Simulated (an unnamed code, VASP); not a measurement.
# Cross-check of HfSeS between VASP and the unnamed code, part 2 of 2

Wanted: the spread between two codes on one cell, functional and k mesh. Of the first pair: The cell is taken from a series of runs on this material, whose earlier steps may have relaxed, scaled, displaced or heated it; both programs get it as it stands.

VASP 6.6.1 and the unnamed code.

So far: The structure; VASP: relaxation of cell and atoms, PBEsol with D4, pair 1; the unnamed code: relaxation of cell and atoms, PBEsol with D4, pair 1; Differences.

## Step 5: VASP: relaxation of cell and atoms, PBEsol with D4, pair 2

Level of this step: PBEsol with D4; plane waves and PAW (Hf_pv, Se, S) (VASP).

The relaxed volume is the usual yardstick between codes: in a stiff, nearly cubic crystal its relative difference is about their pressure difference at one cell divided by the bulk modulus.

Contents of INCAR:

```
SYSTEM = HfSeS
PREC = Accurate
ENCUT = 500
EDIFF = 1E-07
NELM = 120
ISMEAR = 0
SIGMA = 0.02
LREAL = .FALSE.
ALGO = Normal
GGA = PS
IVDW = 13
NBANDS = 17
LASPH = .TRUE.
LORBIT = 11
LWAVE = .FALSE.
LCHARG = .FALSE.
ISIF = 3
IBRION = 2
NSW = 80
EDIFFG = -0.005
GGA_COMPAT = .FALSE.
NELMIN = 4
EFERMI = MIDGAP
KPAR = 2
```

Contents of POSCAR:

```
HfSeS
1.0
    3.6257490000      0.0000000000      0.0000000000
   -1.8128740000      3.1399910000      0.0000000000
    0.0000000000      0.0000000000      5.8733260000
Hf Se S
1 1 1
Direct
    0.0000000000      0.0000000000      0.9872777367
    0.3333331883      0.6666665605      0.2645112837
    0.6666663766      0.3333331210      0.7482109796
```

Contents of KPOINTS:

```
Automatic mesh
0
Gamma
12 12 6
0 0 0
```

PAW data sets: Hf_pv, Se and S (PBE family, release 64).

Started as:

```
$ mpirun -np 2 vasp_std
```

Numbers of over 12 decimals in the logs are rounded to 6 here.

The program printed:

```text
[banner, memory and clock lines left out]
running    2 mpi-ranks, on    1 nodes
[...]
[... a notice as in an earlier step ...]

 LDA part: xc-table for (Slater+PW92), standard interpolation
 POSCAR, INCAR and KPOINTS ok, starting setup
[...]
entering main loop
       N       E                     dE             d eps       ncg     rms          rms(c)
DAV:   1     0.864613473868E+02    0.86461E+02   -0.10689E+04  3400   0.112E+03
DAV:   2    -0.195551814856E+02   -0.10602E+03   -0.10337E+03  4511   0.234E+02
DAV:   3    -0.244724015991E+02   -0.49172E+01   -0.49013E+01  4518   0.436E+01
DAV:   4    -0.245222823161E+02   -0.49881E-01   -0.49856E-01  4634   0.514E+00
[...]
DAV:  12    -0.231230655214E+02    0.24556E-04   -0.72414E-05  4040   0.473E-02    0.375E-02
DAV:  13    -0.231230658374E+02   -0.31605E-06   -0.74893E-06  4602   0.158E-02    0.100E-02
DAV:  14    -0.231230657927E+02    0.44697E-07   -0.34011E-07  4333   0.372E-03
   1 F= -.23647803E+02 E0= -.23647803E+02  d E =-.236478E+02
[... from here on, the cycles between the ionic steps are left out ...]
   2 F= -.23647628E+02 E0= -.23647628E+02  d E =0.175200E-03
   3 F= -.23648062E+02 E0= -.23648062E+02  d E =-.258604E-03
   4 F= -.23648062E+02 E0= -.23648062E+02  d E =-.258574E-03
   5 F= -.23648074E+02 E0= -.23648074E+02  d E =-.121158E-04
 trial-energy change:   -0.000012  1 .order   -0.000013   -0.000021   -0.000005
 step:   1.2761(harm=  1.1240)  dis= 0.00067  next Energy=   -23.648075 (dE=-0.130E-04)
 reached required accuracy - stopping structural energy minimisation
```

From OUTCAR (step 5):

```text
  Edisp (eV):   -0.52630

  Total      -0.00610    -0.00610     0.00550    -0.00000    -0.00000     0.00000
  in kB      -0.14663    -0.14663     0.13224    -0.00000    -0.00000     0.00000
  external pressure =       -0.05 kB  Pullay stress =        0.00 kB

 POSITION                                       TOTAL-FORCE (eV/Angst)
 -----------------------------------------------------------------------------------
     -0.00000      0.00000      5.79509        -0.000000     -0.000000      0.001745
     -0.00000      2.09058      1.55268         0.000000     -0.000000      0.001439
      1.81050      1.04529      4.39319         0.000000      0.000000     -0.003184
 -----------------------------------------------------------------------------------
    total drift:                                0.000465      0.000466      0.000221

  FREE ENERGIE OF THE ION-ELECTRON SYSTEM (eV)
  ---------------------------------------------------
  free  energy   TOTEN  =       -23.6480737665 eV

  energy  without entropy=      -23.6480737665  energy(sigma->0) =      -23.64807377

[... 2 parts as in an earlier step ...]

[... 2 further parts left out ...]
[key lines of the parts left out:]
E-fermi :   4.1041
```

## Step 6: unnamed code: relaxation of cell and atoms, PBEsol with D4, pair 2

The same cell, functional, mesh and smearing now go to the unnamed code, which takes its cutoff from its data sets.

The cell is taken from a series of runs on this material, whose earlier steps may have relaxed, scaled, displaced or heated it; both programs get it as it stands.

Contents of input.yaml:

```yaml
crystal:
  lattice:
    - [3.6257486754, -2.827e-07, 0.0]
    - [-1.8128740928, 3.139990602, 0.0]
    - [0.0, 0.0, 5.8733256014]
  atoms:
    - { symbol: Hf, position: [0.0, 0.0, 0.9872777818] }
    - { symbol: Se, position: [0.3333333333, 0.6666666667, 0.2645112433] }
    - { symbol: S, position: [0.6666666667, 0.3333333333, 0.748210975] }
kpoints:
  mp_grid: { grid: [12, 12, 6] }
hamiltonian:
  xc: pbesol
  dispersion: d4
scf:
  occupations: { method: gaussian, width: 0.02 }
output:
  forces: true
  stress: true
  eigenvalues: true
  write_density: true
  write_potential: true
  elf: true
  volumetric_format: npy
relax:
  adjacent_minimum: "off"
  f_tol: 0.005
  max_steps: 80
  cell: { stress_tol: 0.05 }
```

Started as:

```
$ dft run input.yaml --threads 2 --pin off --max-ram 5120MiB --backend cpu --events-out ev --progress --plain --runs-dir out
```

The program printed:

```text
[...]
Crystal: 3 atoms, lattice volume = 66.867 Å³
Basis set: ecut = 420 eV, 1303 PW (Γ), exchange–correlation on 50×50×80 points (8 copies of the dense FFT grid, shifted against one another)
Bands: 29, of which v1, the nominal top of the filled ones, is band 24 counted from 1 (23 counted from 0)
Symmetry: 6 space group operations
[...]
k-points: 100 of 864 (time reversal used)
[...]
--- Relaxed structure (3 steps of the walk, 2 accepted, 1 SCFs on fresh bases) ---
[...]
cell:  # Å, volume = 66.8243 Å³
    - [3.624533, -2.8264831527059466e-7, 0]
    - [-1.812266, 3.138938, 0]
    - [0.0, 0, 5.873538]
  atoms:
    - { symbol: Hf, position: [0, 0, 0.987243] }
    - { symbol: Se, position: [0.333333, 0.666667, 0.264662] }
    - { symbol: S, position: [0.666667, 0.333333, 0.748095] }
[key lines of the parts left out:]
SCF converged after 4 iterations
Free energy (F): -21912.004379 eV
Fermi energy:    11.191177 eV
P = ⅓ Tr σ = -0.0010 GPa (-0.010 kbar)
```

The job ended after 25 s (2 threads of Intel Xeon Platinum 8488C (Sapphire Rapids), shared host; peak memory 0.53 GiB).

## Step 7: Side by side

What differs besides the data sets and the points named for the pairs above, as far as they apply: the data sets hold 48 valence electrons in the unnamed code (on its default PAW (the set named soft_2) files) and 22 in VASP. Total energies have different zeros and are not compared.

Both answers:

```tsv
quantity	unnamed code	VASP	difference
volume (Å³)	66.82	66.66	+0.25 %
edge a after relaxation, in the typed setting (Å)	3.624	3.621	+0.10 %
edge c after relaxation, in the typed setting (Å)	5.873	5.870	+0.05 %
```

## Step 8: unnamed code: relaxation of cell and atoms, PBEsol with D4, pair 3

The relaxed volume is the usual yardstick between codes: in a stiff, nearly cubic crystal its relative difference is about their pressure difference at one cell divided by the bulk modulus. Its start cell is another than that of the pair before, and may be another structure of the material.

The two relaxations start from unlike cells of this crystal, so only their ends are compared.

input.yaml, the sections that differ from step 6:

```yaml
crystal:
  lattice:
    - [3.702041, 0.0, 0.0]
    - [-1.85102, 3.206061, 0.0]
    - [0.0, 0.0, 6.283161]
  atoms:
    - { symbol: Hf, position: [0.0, 0.0, 0.988121] }
    - { symbol: Se, position: [0.333333, 0.666667, 0.242484] }
    - { symbol: S, position: [0.666667, 0.333333, 0.769395] }
kpoints:
  mp_grid: { grid: [9, 9, 6] }
output:
  forces: true
  stress: true
  eigenvalues: true
# hamiltonian, scf, relax: as in step 6
```

The program printed:

```text
[...]
--- Relaxed structure (6 steps of the walk, 6 accepted, 1 SCFs on fresh bases) ---
[...]
cell:  # Å, volume = 66.8667 Å³
    - [3.625749, -2.82726089931328e-7, 0]
    - [-1.812874, 3.139991, 0]
    - [0, 0, 5.873326]
  atoms:
    - { symbol: Hf, position: [0, 0, 0.987278] }
    - { symbol: Se, position: [0.333333, 0.666667, 0.264511] }
    - { symbol: S, position: [0.666667, 0.333333, 0.748211] }
[key lines of the parts left out:]
SCF converged after 7 iterations
Free energy (F): -21912.002280 eV
Fermi energy:    11.198735 eV
P = ⅓ Tr σ = 0.0010 GPa (0.010 kbar)
```

Run time: 33 s. Hardware: 2 threads of Intel Xeon Platinum 8488C (Sapphire Rapids), shared host; peak memory 0.51 GiB.

## Step 9: VASP: relaxation of cell and atoms, PBEsol with D4, pair 3

Its own start cell and the same functional, mesh and smearing now go to VASP, with its own data sets.

INCAR is that of step 5.

Contents of POSCAR:

```
HfSeS
1.0
    3.6218798900     -0.0000000128      0.0000000000
   -1.8109394669      3.1366394852      0.0000000000
    0.0000000000      0.0000000000      5.8717348103
Hf Se S
1 1 1
Direct
    0.0000000000      0.0000000000      0.9871864165
    0.3333332433      0.6666666667      0.2644087434
    0.6666664866      0.3333333333      0.7484048401
```

Contents of KPOINTS:

```
Automatic mesh
0
Gamma
9 9 6
0 0 0
```

Started as:

```
$ mpirun -np 2 vasp_std
```

The program printed:

```text
[... set-up lines as in an earlier step ...]
 entering main loop
       N       E                     dE             d eps       ncg     rms          rms(c)
DAV:   1     0.858707139218E+02    0.85871E+02   -0.10694E+04  2108   0.112E+03
DAV:   2    -0.196463466697E+02   -0.10552E+03   -0.10311E+03  2780   0.234E+02
DAV:   3    -0.244619609400E+02   -0.48156E+01   -0.48020E+01  2751   0.436E+01
DAV:   4    -0.245131217089E+02   -0.51161E-01   -0.51130E-01  2948   0.519E+00
[...]
DAV:  12    -0.231199986033E+02    0.25091E-04   -0.72798E-05  2498   0.474E-02    0.389E-02
DAV:  13    -0.231199988555E+02   -0.25218E-06   -0.77856E-06  2892   0.161E-02    0.950E-03
DAV:  14    -0.231199988190E+02    0.36494E-07   -0.34840E-07  2667   0.375E-03
   1 F= -.23645945E+02 E0= -.23645945E+02  d E =-.236459E+02
[...]
N       E                     dE             d eps       ncg     rms          rms(c)
DAV:   1    -0.231196913887E+02    0.30747E-03   -0.89727E-04  2564   0.203E-01    0.844E-02
[...]
DAV:   5    -0.231196589545E+02   -0.37619E-06   -0.98901E-08  1434   0.193E-03    0.284E-03
DAV:   6    -0.231196590994E+02   -0.14486E-06   -0.45441E-08  1184   0.141E-03    0.163E-03
DAV:   7    -0.231196590889E+02    0.10421E-07   -0.59996E-09  1165   0.596E-04
   2 F= -.23645944E+02 E0= -.23645944E+02  d E =0.103907E-05
 trial-energy change:    0.000001  1 .order    0.000002   -0.000011    0.000015
 step:   0.4720(harm=  0.4348)  dis= 0.00008  next Energy=   -23.645948 (dE=-0.271E-05)
[...]
N       E                     dE             d eps       ncg     rms          rms(c)
DAV:   1    -0.231198515292E+02   -0.19243E-03   -0.25100E-04  2566   0.108E-01    0.441E-02
DAV:   2    -0.231198447835E+02    0.67458E-05   -0.13392E-05  2392   0.237E-02    0.148E-02
DAV:   3    -0.231198423053E+02    0.24781E-05   -0.46555E-06  2562   0.134E-02    0.101E-02
DAV:   4    -0.231198420700E+02    0.23530E-06   -0.30775E-07  2937   0.374E-03    0.934E-03
DAV:   5    -0.231198418132E+02    0.25685E-06   -0.29328E-08  1177   0.106E-03    0.142E-03
DAV:   6    -0.231198417356E+02    0.77579E-07   -0.13365E-08  1131   0.761E-04
   3 F= -.23645948E+02 E0= -.23645948E+02  d E =-.275802E-05
[...]
reached required accuracy - stopping structural energy minimisation
```

Hardware: 2 MPI ranks of Intel Xeon Platinum 8488C (Sapphire Rapids), shared host.

OUTCAR, selected parts (step 9):

```text
  Edisp (eV):   -0.52611

  Total       0.00257     0.00257    -0.00152     0.00000     0.00000     0.00000
  in kB       0.06181     0.06181    -0.03660     0.00000     0.00000     0.00000
  external pressure =        0.03 kB  Pullay stress =        0.00 kB

 POSITION                                       TOTAL-FORCE (eV/Angst)
 -----------------------------------------------------------------------------------
      0.00000     -0.00000      5.79570         0.000000      0.000000     -0.000024
     -0.00000      2.09090      1.55224         0.000000     -0.000000      0.001371
      1.81078      1.04545      4.39391        -0.000000      0.000000     -0.001347
 -----------------------------------------------------------------------------------
    total drift:                                0.000455     -0.000001      0.000158

  FREE ENERGIE OF THE ION-ELECTRON SYSTEM (eV)
  ---------------------------------------------------
  free  energy   TOTEN  =       -23.6459478752 eV

  energy  without entropy=      -23.6459478752  energy(sigma->0) =      -23.64594788

[... 1 part as in an earlier step ...]

[... 3 further parts left out ...]
[key lines of the parts left out:]
E-fermi :   4.1186
```

## Step 10: Differences

What differs besides the data sets and the points named for the pairs above, as far as they apply: the data sets hold 48 valence electrons in the unnamed code (on its default PAW (the set named soft_2) files) and 22 in VASP. Total energies have different zeros and are not compared.

Compared:

```tsv
quantity	unnamed code	VASP	difference
volume (Å³)	66.87	66.68	+0.27 %
edge a after relaxation, in the typed setting (Å)	3.626	3.622	+0.11 %
edge c after relaxation, in the typed setting (Å)	5.873	5.871	+0.04 %
```

## Step 11: What came out

| Property | Result |
| --- | --- |
| difference in volume (relaxation of cell and atoms, PBEsol with D4, pair 1) | 0.28 % |
| difference in volume (relaxation of cell and atoms, PBEsol with D4, pair 2) | 0.25 % |
| difference in volume (relaxation of cell and atoms, PBEsol with D4, pair 3) | 0.27 % |

What this shows: The difference in volume is 0.28 % (relaxation of cell and atoms, PBEsol with D4, pair 1), within the 1.2 % picked in this series as the mark of a large difference, as far as the stopping tolerances let one tell. The data sets hold unlike numbers of valence electrons (48 in the unnamed code and 22 in VASP), so part of the differences may come from the potentials. Such differences can come from data sets, numerical settings and the points named under the comparisons, not from the functional's error against experiment.

[Lines on the potential files, build, host, timing and source positions are cut from VASP's logs without a mark.]

[Logs are printed without paths, hosts, clocks, repeated set-up lines and the standing remarks that a program may print on its own settings, such as how far it seeks lower states.]

[Hosts, paths, dates, database ids (printed as entryN), source tags and the programs' standing remarks are cut or masked in the printed files.]

[VASP runs that did not converge can be left out without a line of their own.]
